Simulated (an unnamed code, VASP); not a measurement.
## Hf32O65 (start site: O_i (6-fold void)): VASP beside the unnamed code

Wanted: the spread between two codes on one cell, functional and k mesh. The cell is taken from a series of runs on this material, whose earlier steps may have relaxed, scaled, displaced or heated it; both programs get it as it stands.

Program: the unnamed code. Level of theory: plane waves, with VASP 6.6.1 beside it; r2SCAN. Results are calculated unless marked as measured.

### Step 1. Set-up

The cell holds 97 atoms: 32 Hf and 65 O. Cell: a = 10.229 Å, b = 10.363 Å, c = 10.593 Å, α = 90.0°, β = 99.5°, γ = 90.0°. It derives from HfO2 (HfO2 (P2_1/c)). Nearest the centre at fractional (0.460, 0.238, 0.001): O97 at 0.69 Å, O38 at 1.98 Å, O80 at 2.01 Å, Hf3 at 2.10 Å, O69 at 2.18 Å, O47 at 2.28 Å, O35 at 2.30 Å, Hf21 at 2.54 Å.

### Step 2. The unnamed code: single point, r2SCAN

The unnamed code runs on its PAW soft_1 files.

With cell and atoms fixed, the geometry can't cause a difference; cores, projectors, grids and the points listed under the comparison can.

File input.yaml:

```yaml
crystal:
  checkpoint: "../qp1_M1.relax.run"
  host: checkpoint
basis:
  ecutwfc: 500
  xc_grid: 2
hamiltonian:
  xc: r2scan
  pseudopotentials: { kind: paw, paw: { folder: soft_1 } }
kpoints:
  mp_grid: { grid: [2, 2, 2], shift: [0.5, 0.5, 0.5] }
scf:
  occupations: { method: fermi_dirac, width: 0.01 }
  max_iter: 60
output:
  forces: true
  eigenvalues: true
  charged_corrections: { defect_position: [0.460359, 0.238119, 0.001468] }
checkpoint:
  read: "../qp1_M1.relax.run"
  write: "../qp1_M1.point_neutral.run"
  compress: false
  write_wavefunctions: false
  write_every: 100000
```

Launch:

```console
$ dft run input.yaml --threads 32 --pin off --max-ram 56524MiB --backend cuda --events-out ev --progress --plain --runs-dir out --max-vram 78GiB
```

What it wrote:

```text
Warning: checkpoint.read: spin treatment differs: saved collinear, current unpolarized; the saved charge density seeds this run and the saved magnetisation is not carried: this deck is unpolarised; th [...]
checkpoint.read: the saved state was converged at a total charge of 1 e, and this run's is 0 e: a saved density that it takes is scaled to its electron count
crystal.checkpoint: the structure is that of <dir>, a `relax` run, at its step 15: its result, under r2scan at a charge of 1 e; 97 atoms read, 0 with a starting moment; this deck's charge is 0 e; crys [...]
Engine: dft, aarch64-unknown-linux-gnu
[...]
Pseudopotential: Hf, paw, valence charge 26, recommended cutoff 500 eV (meta_gga), soft_1/Hf.paw
Pseudopotential: O, paw, valence charge 6, recommended cutoff 500 eV (meta_gga), soft_1/O.paw
Functional definition: r2SCAN
[...]
preconditioner: auto → Resta (q_TF=auto, 2.773 Å⁻¹)  ε∞=5.1  [insulator: Δε(μ)=4.310 eV  Ē_g=18.859 eV  σ=0.010 eV  W_gap=1.00  n_scr=414 (ndim 8)  ℏωp=38.0 eV  f_vac=0.080  D(μ)=0.00/eV (n_scr^D=0)   [...]
SCF iter   2: F=—  HF=-540632.310591 eV  |F-HF|=—  |Δ(HF+E_count)|=   8.60e-1  Δρ=6.31e-3  dr2=6.91e-1  dr2_τ=3.34e-2  ethr=3.00e-4  ⟨swp⟩=5.0  Hψ=5871  notcnv=0
[...]
automatic band count: iteration 4 solves 708 bands in place of 734: the levels show a gap, and the empty bands left out lie too high to hold charge; the band table lists the bands solved (type scf.n_e [...]
SCF iter   5: F=—  HF=-540632.095762 eV  |F-HF|=—  |Δ(HF+E_count)|=   1.13e-2  Δρ=4.95e-4  dr2=2.40e-3  dr2_τ=2.69e-4  ethr=1.42e-6  ⟨swp⟩=2.0  Hψ=5625  notcnv=0  defer=360
SCF iter   6: F=—  HF=-540632.102321 eV  |F-HF|=—  |Δ(HF+E_count)|=   6.56e-3  Δρ=2.99e-4  dr2=7.56e-4  dr2_τ=1.01e-4  ethr=1.97e-7  ⟨swp⟩=3.0  Hψ=4820  notcnv=0  defer=360
[...]
SCF 1 converged in 11 iterations: F = -540632.102635 eV  dr2 = 6.09e-8
[...]
SCF converged after 11 iterations
[...]
```

It took 5.2 s on 1 × NVIDIA GB200 (shared by up to 2 runs) with 32 threads of Arm Neoverse V2, shared host; peak memory 1.9 GiB.

### Step 3. VASP: single point, r2SCAN

The same cell, functional, mesh and smearing now go to VASP, with its own data sets.

Lines of VASP's logs that name or quote its potential files are left out.

File INCAR:

```
SYSTEM = Hf32O65
PREC = Accurate
ENCUT = 580
EDIFF = 1E-06
NELM = 120
ISMEAR = -1
SIGMA = 0.01
LREAL = Auto
ALGO = Normal
METAGGA = R2SCAN
LASPH = .TRUE.
NBANDS = 422
LORBIT = 11
LWAVE = .FALSE.
LCHARG = .FALSE.
ISIF = 2
ISYM = 0
GGA_COMPAT = .FALSE.
EFERMI = MIDGAP
LMIXTAU = .TRUE.
```

File POSCAR:

```
Hf32O65
1.0
   10.2294504898      0.0000000000      0.0087819208
    0.0000000000     10.3626286749      0.0000000000
   -1.7504376039      0.0000000000     10.4476751421
Hf O
32 65
Direct
    0.1340318191      0.2282051247      0.3562516032
    0.3617837991      0.4776647666      0.3947845481
    0.3513899031      0.2578544377      0.1522180313
    0.1349025274      0.0172307686      0.1038729055
    0.1383680502      0.2275949309      0.8549952054
    0.3564832655      0.4861461221      0.8875439614
    0.3595748724      0.2703855301      0.6435547473
[... 4 atom lines left out ...]
    0.1389052122      0.5199478350      0.1039427473
[... 1 atom line left out ...]
    0.3611156610      0.9768827202      0.8955156761
[... 2 atom lines left out ...]
    0.6383462088      0.2277545300      0.3565317073
[... 1 atom line left out ...]
    0.8624420074      0.2707304376      0.1448596470
    0.6383032686      0.0167116385      0.1036605491
    0.6349013262      0.2318393385      0.8563326370
[... 6 atom lines left out ...]
    0.6548229305      0.5291591818      0.1052503242
[... 5 atom lines left out ...]
    0.2723384759      0.1194505848      0.2626343398
    0.2710153920      0.1223820581      0.0122421955
    0.2213254672      0.3766304303      0.2393122334
    0.0341615544      0.1654318549      0.1726290981
    0.4771007701      0.4125644882      0.0793193928
    0.4661429931      0.3360090918      0.3205158203
[... 1 atom line left out ...]
    0.2328181282      0.3698476606      0.9903486337
    0.2764768397      0.1223311497      0.7626333141
[... 1 atom line left out ...]
    0.2229142962      0.3796656771      0.7381685213
[... 1 atom line left out ...]
    0.4661628363      0.4111455192      0.5718565907
    0.4685441236      0.3482871093      0.8161439051
    0.0323578376      0.0832893399      0.9217534230
[... 2 atom lines left out ...]
    0.2795650482      0.6255737996      0.0102155648
[... 2 atom lines left out ...]
    0.4666859959      0.9094693576      0.0739548546
[... 2 atom lines left out ...]
    0.2226942628      0.8680725770      0.9895371954
    0.2738953643      0.6222824755      0.7588322605
[... 1 atom line left out ...]
    0.2232857970      0.8786247499      0.7387340641
[... 2 atom lines left out ...]
    0.4644901336      0.8336690786      0.8246696789
[... 2 atom lines left out ...]
    0.7731668401      0.1217111883      0.2607251697
    0.7729377813      0.1302389068      0.0116741001
    0.7229477518      0.3794499401      0.2368612226
    0.5248142040      0.1465538599      0.1870470552
[... 2 atom lines left out ...]
    0.5312465906      0.0882010102      0.4283313409
    0.7287277090      0.3765131647      0.9876510612
    0.7733711387      0.1229751392      0.7624083491
[... 1 atom line left out ...]
    0.7251935977      0.3780232390      0.7384317715
    0.5315686558      0.1643142170      0.6769454409
[... 2 atom lines left out ...]
    0.5329058988      0.0825940639      0.9235717701
[... 3 atom lines left out ...]
    0.7243791280      0.8772505280      0.2390833827
    0.5342318796      0.6575962153      0.1747573206
[... 3 atom lines left out ...]
    0.7227233478      0.8715522912      0.9887752780
[... 6 atom lines left out ...]
    0.5349230083      0.5853194863      0.9274602007
    0.4963375787      0.2905632989      0.0291256261
```

File KPOINTS:

```
Points of the shifted mesh
8
Reciprocal
 0.2500000000  0.2500000000  0.2500000000 1
 0.2500000000  0.2500000000  0.7500000000 1
 0.2500000000  0.7500000000  0.2500000000 1
 0.2500000000  0.7500000000  0.7500000000 1
 0.7500000000  0.2500000000  0.2500000000 1
 0.7500000000  0.2500000000  0.7500000000 1
 0.7500000000  0.7500000000  0.2500000000 1
 0.7500000000  0.7500000000  0.7500000000 1
```

Potentials, in the order of the species: Hf_pv and O (PBE family, release 64).

Launch:

```console
$ export OMP_NUM_THREADS=3
$ mpirun -np 1 vasp_std
```

What it wrote:

```text
[banner, memory and clock lines left out]
running    1 mpi-ranks, on    1 nodes
[...]
Offloading initialized ...    1 GPUs detected
[...]
|                                                                             |
|               ----> ADVICE to this user running VASP <----                  |
|                                                                             |
|     You enforced a specific xc type in the INCAR file but a different       |
|     [... a line on the potential file left out ...]
|     I HOPE YOU KNOW WHAT YOU ARE DOING!                                     |
|                                                                             |

 LDA part: xc-table for (None), standard interpolation
 POSCAR, INCAR and KPOINTS ok, starting setup
[...]
entering main loop
       N       E                     dE             d eps       ncg     rms          rms(c)
DAV:   1     0.415785555081E+04    0.41579E+04   -0.44002E+05  6752   0.189E+03
DAV:   2    -0.212286636987E+04   -0.62807E+04   -0.60615E+04  8080   0.486E+02
DAV:   3    -0.257476352734E+04   -0.45190E+03   -0.44906E+03  7792   0.114E+02
DAV:   4    -0.258477264324E+04   -0.10009E+02   -0.99696E+01  7864   0.177E+01
[...]
DAV:  16    -0.220479626058E+04   -0.19649E-06   -0.65445E-05  8360   0.150E-02    0.113E-02
DAV:  17    -0.220479626184E+04   -0.12569E-05   -0.10360E-05  6720   0.543E-03    0.119E-02
DAV:  18    -0.220479626204E+04   -0.19438E-06   -0.10942E-06  4424   0.196E-03
   1 F= -.22047963E+04 E0= -.22047963E+04  d E =0.000000E+00
```

Parts of OUTCAR (step 3):

```text
  FREE ENERGIE OF THE ION-ELECTRON SYSTEM (eV)
  ---------------------------------------------------
  free  energy   TOTEN  =     -2204.7962620359 eV

  energy  without entropy=    -2204.7962620359  energy(sigma->0) =    -2204.79626204
```

Harder data sets than Hf_pv exist (the GW ones), and pressures, volumes and forces can shift noticeably with them.

### Step 4. Side by side

Known differences besides the potentials themselves: VASP keeps PBE cores, the unnamed code makes them for the functional; the data sets hold 1222 valence electrons in the unnamed code (on its PAW soft_1 files) and 710 in VASP; the cutoff is 500 eV in the unnamed code and 580 eV in VASP (PREC = Accurate, projectors in real space). Total energies have different zeros and are not compared.

Both answers:

```tsv
quantity	unnamed code	VASP	difference
gap on the k mesh (eV)	2.427	2.389	+0.038
```

Forces on 8 of the 97 atoms, those with the largest forces and the largest differences (eV/Å; atoms numbered as in POSCAR):

```tsv
atom	unnamed code x, y, z	VASP x, y, z
Hf3	2.979, 0.453, -1.280	3.064, 0.413, -1.236
Hf5	0.473, 0.202, 0.331	0.391, 0.167, 0.251
Hf6	1.074, -1.492, 1.133	1.120, -1.479, 1.141
Hf20	-1.105, 1.342, 0.521	-1.187, 1.334, 0.459
Hf21	-1.455, 0.644, 0.823	-1.536, 0.619, 0.774
O38	-0.447, 2.630, 0.182	-0.510, 3.089, 0.315
O69	0.655, -1.678, 1.366	0.704, -1.651, 1.387
O97	-0.583, -1.276, -0.337	-0.549, -1.722, -0.471
```

The forces differ by 57 meV/Å r.m.s., which is 12.5 % of the r.m.s. force of 0.455 eV/Å (both taken over all components). A gap on the mesh is an upper bound, since the band edges may lie between its points; neither run holds spin-orbit coupling, which can move the band edges of a compound of Hf.

### Step 5. What came out

```yaml
r_m_s_force_difference_single_point_r2scan: 13 % of the r.m.s. force
```

The r.m.s. force difference is 13 % of the r.m.s. force (single point, r2SCAN), beyond the 3 % picked in this series as the mark of a large difference. The data sets hold unlike numbers of valence electrons (1222 in the unnamed code and 710 in VASP), so part of the differences may come from the potentials. What causes the difference of the single point, r2SCAN pair stays open here. How closely two codes agree says nothing of how well the functional describes the real material.

[Lines on the potential files, build, host, timing and source positions are cut from VASP's logs without a mark.]

[Logs are printed without paths, hosts, clocks, repeated set-up lines and the standing remarks that a program may print on its own settings, such as how far it seeks lower states.]

[Hosts, paths, dates, database ids (printed as entryN), source tags and the programs' standing remarks are cut or masked in the printed files.]

[VASP runs that did not converge can be left out without a line of their own.]
